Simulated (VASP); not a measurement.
Something may be wrong with this VASP 6.6.1 calculation of LaGa3Cu.

The input run.py:

```python
from ase import Atoms
from ase.calculators.vasp import Vasp
from ase.optimize import BFGS

atoms = Atoms(
    ['La', 'Ga', 'Ga', 'Ga', 'Cu'],
    cell=[[-2.14185, 2.14185, 5.2241], [2.14185, -2.14185, 5.2241], [2.14185, 2.14185, -5.2241]],
    scaled_positions=[[0.150702, 0.151215, 0.025354], [0.766817, 0.777982, 0.026259], [0.351167, 0.900637, 0.509567], [0.897451, 0.391392, 0.521435], [0.527601, 0.529983, 0.01191]],
    pbc=True,
)
atoms.set_initial_magnetic_moments([[0.0, 0.0, 0.0], [0.0, 0.0, 0.0], [0.0, 0.0, 0.0], [0.0, 0.0, 0.0], [0.0, 0.0, 0.6]])
calc = Vasp(
    directory='calc',
    pp='PBE',
    setups='recommended',
    prec='Accurate',
    encut=100,
    ediff=1e-06,
    ismear=-1,
    sigma=0.02,
    lreal=False,
    lasph=True,
    nelm=77,
    algo='Normal',
    isif=2,
    lwave=True,
    lcharg=False,
    lnoncollinear=True,
    lorbit=11,
    lsorbit=True,
    gga_compat=False,
    lorbmom=True,
    lmaxmix=6,
    gga='91',
    ivdw=13,
    vdw_s6=1.0,
    vdw_s8=0.77283111,
    vdw_a1=0.39581542,
    vdw_a2=4.93405761,
    kpts=[7, 7, 7],
    gamma=True,
)
atoms.calc = calc
opt = BFGS(atoms, trajectory='relax.traj')
converged = opt.run(fmax=0.01, steps=30)
print('converged:', converged)

print('energy (eV):', atoms.get_potential_energy())
print('free energy (eV):', atoms.get_potential_energy(force_consistent=True))
print('forces (eV/A):')
print(atoms.get_forces())
print('stress (eV/A^3, Voigt):', atoms.get_stress())
print('Fermi level (eV):', calc.get_fermi_level())
print('cell (A, degrees):', atoms.cell.cellpar())
print('volume (A^3):', atoms.get_volume())
print('scaled positions:')
print(atoms.get_scaled_positions())
```

Potentials or basis: VASP PAW PBE potentials, release 64 (La, Ga_d, Cu).

The run is started by

```console
$ python run.py
```

Output:

```text

```

OUTCAR:

```text
ENCUT = 100.000000
   EDIFF = 1.00e-06
   GGA = 91
[... 219 lines left out ...]
  free energy    TOTEN  =       226.20300045 eV

  energy without entropy =      226.20856889  energy(sigma->0) =      226.20578467
```

**Question.** How did it end, and where is the flaw?

**Answer.** The calculation hadn't finished when its time ran out. The input holds a flaw that was put in on purpose: cutoff far too low (ENCUT = 100).

Cost: the PW91+D4 relaxation with spin-orbit coupling behind this (5 atoms in its input) was stopped at its time limit after 5 min of wall time on one MPI rank of AMD EPYC 7R13 (Zen 3). The host was shared, so the time is rough.
